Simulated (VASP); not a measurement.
# Nb4AgP4O20 (a cell with a defect) in VASP: further runs

Nb4AgP4O20 (a cell with a defect) is run at these levels: HSE06; tasks: single point.

Everything below comes from runs of VASP 6.6.1. Logs are shortened: lines on timing, memory, paths and dates and some standing lists are left out, and cuts for length are marked.

## (1) The cell of the first run

The cell holds a defect, 29 atoms: a = 7.627 Å, b = 7.627 Å, c = 9.120 Å, α = 53.28°, β = 53.28°, γ = 73.44°.

## (2) Single point, HSE06

File POSCAR:

```
Nb4AgP4O20
1.0
    0.0000000000      6.4484898900      4.0720901500
    6.4484898900      0.0000000000      4.0720901500
    6.4484898900      6.4484898900      0.0000000000
Nb P O Ag
4 4 20 1
Direct
    0.3664099100      0.8764535200      0.6377639900
    0.8438985700      0.3642718000      0.1598274900
    0.1476157700      0.6303279300      0.3604262000
    0.6421510900      0.1358220700      0.8552124600
    0.2528584000      0.2474446400      0.2488619100
    0.7548728000      0.7460015000      0.7505858100
    0.1963965100      0.1990163100      0.8067397800
    0.7927933800      0.7893585200      0.2106900500
    0.1513707900      0.6445513800      0.8525405200
    0.6041916700      0.1812197600      0.3985753100
    0.3762805900      0.8254083600      0.1767480300
    0.8261337900      0.3754539800      0.6259286700
    0.2039824000      0.3953640600      0.5956949600
    0.7928164600      0.9797746500      0.0068222200
    0.4101541700      0.1920731500      0.7947617400
    1.0001238900      0.7743656500      0.2060836200
    0.2702300600      0.4512997700      0.2375644000
    0.7683712800      0.9542837800      0.7346555200
    0.4522144400      0.2508319600      0.0457531000
    0.9547595400      0.7479437300      0.5485013900
    0.2441155000      0.0451570600      0.4553341700
    0.7441809600      0.5450812300      0.9589999100
    0.0420953700      0.2457925900      0.2623153700
    0.5453131500      0.7429242600      0.7631166500
    0.1928313200      0.0009787200      0.8075878600
    0.7478694700      0.5739240600      0.2538123500
    0.0020727900      0.2081395400      1.0037131200
    0.6183052100      0.8369663800      0.3893240200
    0.3902452600      0.5558157100      0.6101366500
```

File INCAR.step1:

```
  PREC = Accurate
  ENCUT = 520
  EDIFF = 1E-5
  ISMEAR = 0
  SIGMA = 0.01
  LREAL = Auto
  LASPH = T
  NELM = 100
  ALGO = Normal
  ISIF = 2
  LWAVE = T
  NBANDS = 122
  GGA = PE
  NELECT = 202.0
  LUSENCCL = F
```

File INCAR.step2:

```
  PREC = Accurate
  ENCUT = 520
  EDIFF = 1E-6
  ISMEAR = 0
  SIGMA = 0.01
  LREAL = Auto
  LASPH = T
  NELM = 100
  ALGO = Normal
  ISIF = 2
  LWAVE = F
  LCHARG = T
  GGA = PE
  LHFCALC = T
  HFSCREEN = 0.2079
  PRECFOCK = Fast
  LELF = T
  LVHAR = T
  NBANDS = 122
  ISTART = 1
  NELECT = 202.0
  LUSENCCL = F
```

File KPOINTS:

```
Automatic mesh
0
Gamma
  1 1 1
```

Potentials or basis: VASP PAW PBE potentials, release 64 (Nb_sv, P, O, Ag).

Run with:

```
$ cat potpaw_PBE.64/Nb_sv/POTCAR potpaw_PBE.64/P/POTCAR potpaw_PBE.64/O/POTCAR potpaw_PBE.64/Ag/POTCAR > POTCAR
$ cp INCAR.step1 INCAR
$ mpirun -np 1 vasp_gam > vasp.out
$ cp INCAR.step2 INCAR
$ mpirun -np 1 vasp_gam > vasp.out
```

OUTCAR:

```text
PREC = Accurate
   ENCUT = 520
   EDIFF = 1E-6
   ISMEAR = 0
   LREAL = Auto
   LASPH = T
   NELM = 100
   ISIF = 2
   GGA = PE
   LHFCALC = T
   HFSCREEN = 0.2079
   PRECFOCK = Fast
   ISTART = 1
   NELECT = 202.0

 ion  position               nearest neighbor table
   1  0.366  0.876  0.638-   9 1.82  25 1.91  24 1.97  21 1.98  28 2.05  10 2.25  29 2.55
   2  0.844  0.364  0.160-  10 1.76  23 1.97  22 1.97  26 2.01  27 2.01   9 2.40
   3  0.148  0.630  0.360-  11 1.75  16 1.95  17 1.96  20 2.00  13 2.02  12 2.38
   4  0.642  0.136  0.855-  12 1.75  14 1.95  18 1.96  19 1.99  15 2.02  11 2.38
   5  0.253  0.247  0.249-  19 1.53  17 1.53  21 1.54  23 1.54
   6  0.755  0.746  0.751-  20 1.53  18 1.53  24 1.54  22 1.54
   7  0.196  0.199  0.807-  25 1.51  27 1.53  15 1.55  13 1.56  29 2.47
   8  0.793  0.789  0.211-  14 1.53  16 1.53  26 1.54  28 1.55  29 2.80
   9  0.151  0.645  0.853-   1 1.82  29 2.22   2 2.40
  10  0.604  0.181  0.399-   2 1.76   1 2.25
  11  0.376  0.825  0.177-   3 1.75   4 2.38
  12  0.826  0.375  0.626-   4 1.75   3 2.38
  13  0.204  0.395  0.596-   7 1.56   3 2.02  29 2.22
  14  0.793  0.980  0.007-   8 1.53   4 1.95
  15  0.410  0.192  0.795-   7 1.55   4 2.02  29 2.24
  16  0.000  0.774  0.206-   8 1.53   3 1.95
  17  0.270  0.451  0.238-   5 1.53   3 1.96
  18  0.768  0.954  0.735-   6 1.53   4 1.96
  19  0.452  0.251  0.046-   5 1.53   4 1.99
  20  0.955  0.748  0.549-   6 1.53   3 2.00
  21  0.244  0.045  0.455-   5 1.54   1 1.98
  22  0.744  0.545  0.959-   6 1.54   2 1.97
  23  0.042  0.246  0.262-   5 1.54   2 1.97
  24  0.545  0.743  0.763-   6 1.54   1 1.97
  25  0.193  0.001  0.808-   7 1.51   1 1.91
  26  0.748  0.574  0.254-   8 1.54   2 2.01  29 2.66
  27  0.002  0.208  0.004-   7 1.53   2 2.01
  28  0.618  0.837  0.389-   8 1.55   1 2.05  29 2.11
  29  0.390  0.556  0.610-  28 2.11   9 2.22  13 2.22  15 2.24   7 2.47   1 2.55  26 2.66   8 2.80

  LATTYP: Found a body centered tetragonal cell.
 ALAT       =     9.1195418593
 C/A-ratio  =     0.8930470879

  Lattice vectors:

 A1 = (   0.0000000000,  -6.4484898900,  -4.0720901500)
 A2 = (   0.0000000000,   6.4484898900,  -4.0720901500)
 A3 = (   6.4484898900,   0.0000000000,   4.0720901500)

Analysis of symmetry for initial positions (statically):
=====================================================================
 Subroutine PRICEL returns:
 Original cell was already a primitive cell.

 Routine SETGRP: Setting up the symmetry group for a
 body centered tetragonal supercell.

 Subroutine GETGRP returns: Found  1 space group operations
 (whereof  1 operations were pure point group operations)
 out of a pool of 16 trial point group operations.

The static configuration has the point symmetry C_1 .

Analysis of symmetry for dynamics (positions and initial velocities):
=====================================================================
 Subroutine PRICEL returns:
 Original cell was already a primitive cell.

 Routine SETGRP: Setting up the symmetry group for a
 body centered tetragonal supercell.

 Subroutine GETGRP returns: Found  1 space group operations
 (whereof  1 operations were pure point group operations)
 out of a pool of 16 trial point group operations.

The dynamic configuration has the point symmetry C_1 .

 Subroutine INISYM returns: Found  1 space group operations
 (whereof  1 operations are pure point group operations),
 and found     1 'primitive' translations

----------------------------------------------------------------------------------------

                                     Primitive cell

  volume of cell :     338.6596

  direct lattice vectors                    reciprocal lattice vectors
     0.000000000  6.448489890  4.072090150    -0.077537533  0.077537533  0.122787066
     6.448489890  0.000000000  4.072090150     0.077537533 -0.077537533  0.122787066
     6.448489890  6.448489890  0.000000000     0.077537533  0.077537533 -0.122787066

  length of vectors
     7.626594263  7.626594263  9.119541859     0.164623211  0.164623211  0.164623211

  position of ions in fractional coordinates (direct lattice)
     0.366409910  0.876453520  0.637763990
     0.843898570  0.364271800  0.159827490
     0.147615770  0.630327930  0.360426200
     0.642151090  0.135822070  0.855212460
     0.252858400  0.247444640  0.248861910
     0.754872800  0.746001500  0.750585810
[... 21 lines left out ...]
     0.618305210  0.836966380  0.389324020
     0.390245260  0.555815710  0.610136650

  ion indices of the primitive-cell ions
   primitive index   ion index
                 1           1
                 2           2
                 3           3
                 4           4
                 5           5
                 6           6
[... 21 lines left out ...]
                28          28
                29          29

----------------------------------------------------------------------------------------

 KPOINTS: Automatic mesh

Automatic generation of k-mesh.
 Grid dimensions read from file:
 generate k-points for:    1    1    1

 Generating k-lattice:

  Cartesian coordinates                     Fractional coordinates (reciprocal lattice)
    -0.077537533  0.077537533  0.122787066     1.000000000  0.000000000  0.000000000
     0.077537533 -0.077537533  0.122787066     0.000000000  1.000000000  0.000000000
     0.077537533  0.077537533 -0.122787066    -0.000000000 -0.000000000  1.000000000

  Length of vectors
     0.164623211  0.164623211  0.164623211

  Shift w.r.t. Gamma in fractional coordinates (k-lattice)
     0.000000000  0.000000000  0.000000000

 Subroutine IBZKPT returns following result:
 ===========================================

 Found      1 irreducible k-points:

 Following reciprocal coordinates:
            Coordinates               Weight
  0.000000  0.000000  0.000000      1.000000
   k-points           NKPTS =      1   k-points in BZ     NKDIM =      1   number of bands    NBANDS=    122
   number of dos      NEDOS =    301   number of ions     NIONS =     29
   total plane-waves  NPLWV = 252000
   dimension x,y,z NGX =    60 NGY =   60 NGZ =   70
   dimension x,y,z NGXF=   120 NGYF=  120 NGZF=  140
   ions per type =               4   4  20   1
   NGX,Y,Z   is equivalent  to a cutoff of  13.08, 13.08, 12.76 a.u.
   NGXF,Y,Z  is equivalent  to a cutoff of  26.16, 26.16, 25.52 a.u.
 SYSTEM =  unknown system
   PREC   = accura    normal or accurate (medium, high low for compatibility)
   ISTART =      1    job   : 0-new  1-cont  2-samecut
   ICHARG =      0    charge: 1-file 2-atom 10-const
   ISPIN  =      1    spin polarized calculation?
   LNONCOLLINEAR =      F non collinear calculations
   LSORBIT =      F    spin-orbit coupling
   LASPH  =      T    aspherical Exc in radial PAW
   ENCUT  =  520.0 eV  38.22 Ry    6.18 a.u.  14.18 14.18 16.96*2*pi/ulx,y,z
   NELM   =    100;   NELMIN=  2; NELMDL=  0     # of ELM steps
   EDIFF  = 0.1E-05   stopping-criterion for ELM
   LREAL  =      T    real-space projection
   EDIFFG = 0.1E-04   stopping-criterion for IOM
   NSW    =      0    number of steps for IOM
   IBRION =     -1    ionic relax: 0-MD 1-quasi-New 2-CG
   NFREE  =      0    steps in history (QN), initial steepest desc. (CG)
   ISIF   =      2    stress and relaxation
   ISYM   =      3    0-nonsym 1-usesym 2-fastsym
   POTIM  = 0.5000    time-step for ionic-motion
   TEBEG  =    0.0;   TEEND  =   0.0 temperature during run
   PSTRESS=    0.0 pullay stress
   NELECT =     202.0000    total number of electrons
   NUPDOWN=      -1.0000    fix difference up-down
   EMIN   =  10.00;   EMAX   =-10.00  energy-range for DOS
   EFERMI =   0.00;   METHOD = LEGACY
   ISMEAR =     0;   SIGMA  =   0.01  broadening in eV -4-tet -1-fermi 0-gaus
   EFERMI_NEDOS =   21; number of points for ismear=-14 and -15
   IALGO  =     38    algorithm
   IMIX   =      1    mixing-type and parameters
     AMIX     =   0.40;   BMIX     =  1.00
     AMIX_MAG =   1.60;   BMIX_MAG =  1.00
  volume/ion in A,a.u.               =      11.68        78.81
  Fermi-wavevector in a.u.,A,eV,Ry     =   1.378069  2.604172 25.838455  1.899073
  Thomas-Fermi vector in A             =   2.503164
   LORBIT       =      0    0 simple, 1 ext, 2 COOP (PROOUT), +10 PAW based schemes
   GGA     = PE    functional components
   LHFCALC =     T    Hartree Fock is set to
   PRECFOCK=fast      Normal, Fast or Accurate (Low or Medium for compatibility)
   ENCUT4O =  -1.0   cutoff for four orbital integrals eV
   NKREDX  =     1    reduce k-point grid by
   NKREDY  =     1    reduce k-point grid by
   NKREDZ  =     1    reduce k-point grid by
   AEXX    =    0.2500 exact exchange contribution
   HFSCREEN=    0.2079 screening length (either q_TF or 0.3 A-1)
   HFSCREENC=   0.2079 screening length for correlation (either q_TF or 0.3 A-1)
   ENCUTFOCK=  -1.0 apply spherical cutoff to Coloumb kernel
   IVDW    =     0    specifies the selected vdW correction
   LEPSILON=     F    determine dielectric tensor
   LRPA    =     F    only Hartree local field effects (RPA)
 non-spin polarized calculation
 Gauss-broadening in eV      SIGMA  =   0.01
  energy-cutoff  :      520.00
  volume of cell :      338.66
 maximum number of plane-waves:      4550
 NGX is ok and might be reduce to    60
  NGX = 30; NGY = 30; NGZ = 36

 number of electron     202.0000006 magnetization

 Free energy of the ion-electron system (eV)
  ---------------------------------------------------
  ext. energy  EPLUGINS =         0.00000000
  ---------------------------------------------------
  free energy    TOTEN  =      -292.18685308 eV

  energy without entropy =     -292.18685308  energy(sigma->0) =     -292.18685308

 E-fermi :   2.7118     XC(G=0):  -8.6028

 val. band max:        2.5845537594   @ k =   0.0000   0.0000   0.0000
 cond. band min:       7.2695108370   @ k =   0.0000   0.0000   0.0000
 fundamental gap:      4.6849570776
 Fermi energy:         2.7117632993

 k-point     1 :       0.0000    0.0000    0.0000
  band No.  band energies     occupation
      1     -55.8791      2.00000
      2     -55.8734      2.00000
      3     -55.6441      2.00000
      4     -55.6395      2.00000
      5     -30.8138      2.00000
      6     -30.7922      2.00000
[... 105 lines left out ...]
    112       8.8402      0.00000
    113       9.1923      0.00000
 [bands above 113 left out]

------------------------ aborting loop because EDIFF is reached ----------------------------------------

  FORCE on cell =-STRESS in cart. coord.  units (eV):
  Direction    XX          YY          ZZ          XY          YZ          ZX
  --------------------------------------------------------------------------------------
  -------------------------------------------------------------------------------------
  Total       -6.1658982    -14.8465421     -3.9390048      0.0848501      0.1641504      6.7835582
  in kB      -29.1704753    -70.2380539    -18.6351831      0.4014203      0.7765850     32.0925859
  external PRESSURE =     -39.3479041 kB  Pullay stress =       0.0000000 kB

 VOLUME and BASIS-vectors are now :
 -----------------------------------------------------------------------------
  energy-cutoff  :      520.00
  volume of cell :      338.66
      direct lattice vectors                 reciprocal lattice vectors
     0.000000000  6.448489890  4.072090150    -0.077537533  0.077537533  0.122787066
     6.448489890  0.000000000  4.072090150     0.077537533 -0.077537533  0.122787066
     6.448489890  6.448489890  0.000000000     0.077537533  0.077537533 -0.122787066

 POSITION                                       TOTAL-FORCE (eV/Angst)
 -----------------------------------------------------------------------------------
      9.76442      6.47541      5.06105         0.404994      0.001813     -0.440597
      3.37965      6.47252      4.91978         0.197636     -0.000079     -0.557354
      6.38887      3.27610      3.16786        -0.025354     -0.016096      0.487861
      6.39068      9.65573      3.16798        -0.021740      0.014515      0.496880
      3.20043      3.23534      2.03728         0.055359      0.001530      0.036896
      9.65073      9.70793      6.11170         0.050876     -0.015473      0.034174
[... 21 lines left out ...]
      7.90772      6.49769      5.92600        -0.590549     -0.016554      0.192204
      7.51863      6.45095      3.85245        -0.099609      0.001153     -0.008795
 -----------------------------------------------------------------------------------
    total drift:                                0.005607      0.006981     -0.002759

  FREE ENERGIE OF THE ION-ELECTRON SYSTEM (eV)
  ---------------------------------------------------
  free  energy   TOTEN  =      -292.1868530847 eV

  energy  without entropy=     -292.1868530847  energy(sigma->0) =     -292.18685308
```

Run time: 3.5 min. Hardware: 1 × NVIDIA H100 80GB with 1 thread of Intel Xeon Platinum 8481C at 2.70GHz (Sapphire Rapids), shared host; peak memory 1.4 GiB.

Results:

- Free energy: -292.1869 eV
- Largest force: 0.709 eV/Å

Forces on the atoms (eV/Å):
```
Nb   0.405  0.002 -0.441
Nb   0.198  0.000 -0.557
Nb  -0.025 -0.016  0.488
Nb  -0.022  0.015  0.497
P    0.055  0.002  0.037
P    0.051 -0.015  0.034
P   -0.298 -0.011 -0.179
P    0.067  0.008  0.168
O    0.032 -0.001  0.655
O   -0.188  0.007  0.623
O   -0.042 -0.090 -0.649
O   -0.030  0.091 -0.656
O    0.076  0.515 -0.371
O    0.042  0.421 -0.441
O    0.100 -0.516 -0.382
O    0.067 -0.413 -0.446
O   -0.373 -0.021 -0.432
O   -0.374  0.008 -0.442
O    0.437  0.000 -0.387
O    0.442  0.025 -0.391
O   -0.041 -0.351  0.387
O   -0.037 -0.378  0.385
O   -0.053  0.374  0.386
O   -0.056  0.348  0.397
O    0.335  0.017  0.567
O    0.432  0.005  0.474
O   -0.510 -0.009  0.493
O   -0.591 -0.017  0.192
Ag  -0.100  0.001 -0.009
```

Caveat: the k points lie up to 1.03 Å⁻¹ apart, too coarse for converged energies, forces and pressures; the cell carries a net charge on a neutralising background, which shifts energy and pressure; the cell is charged against a uniform background, so pressure and absolute levels hang on convention; the PAW data sets were made with another functional, which shifts forces and pressure a little.

[end of part 1 of 2]
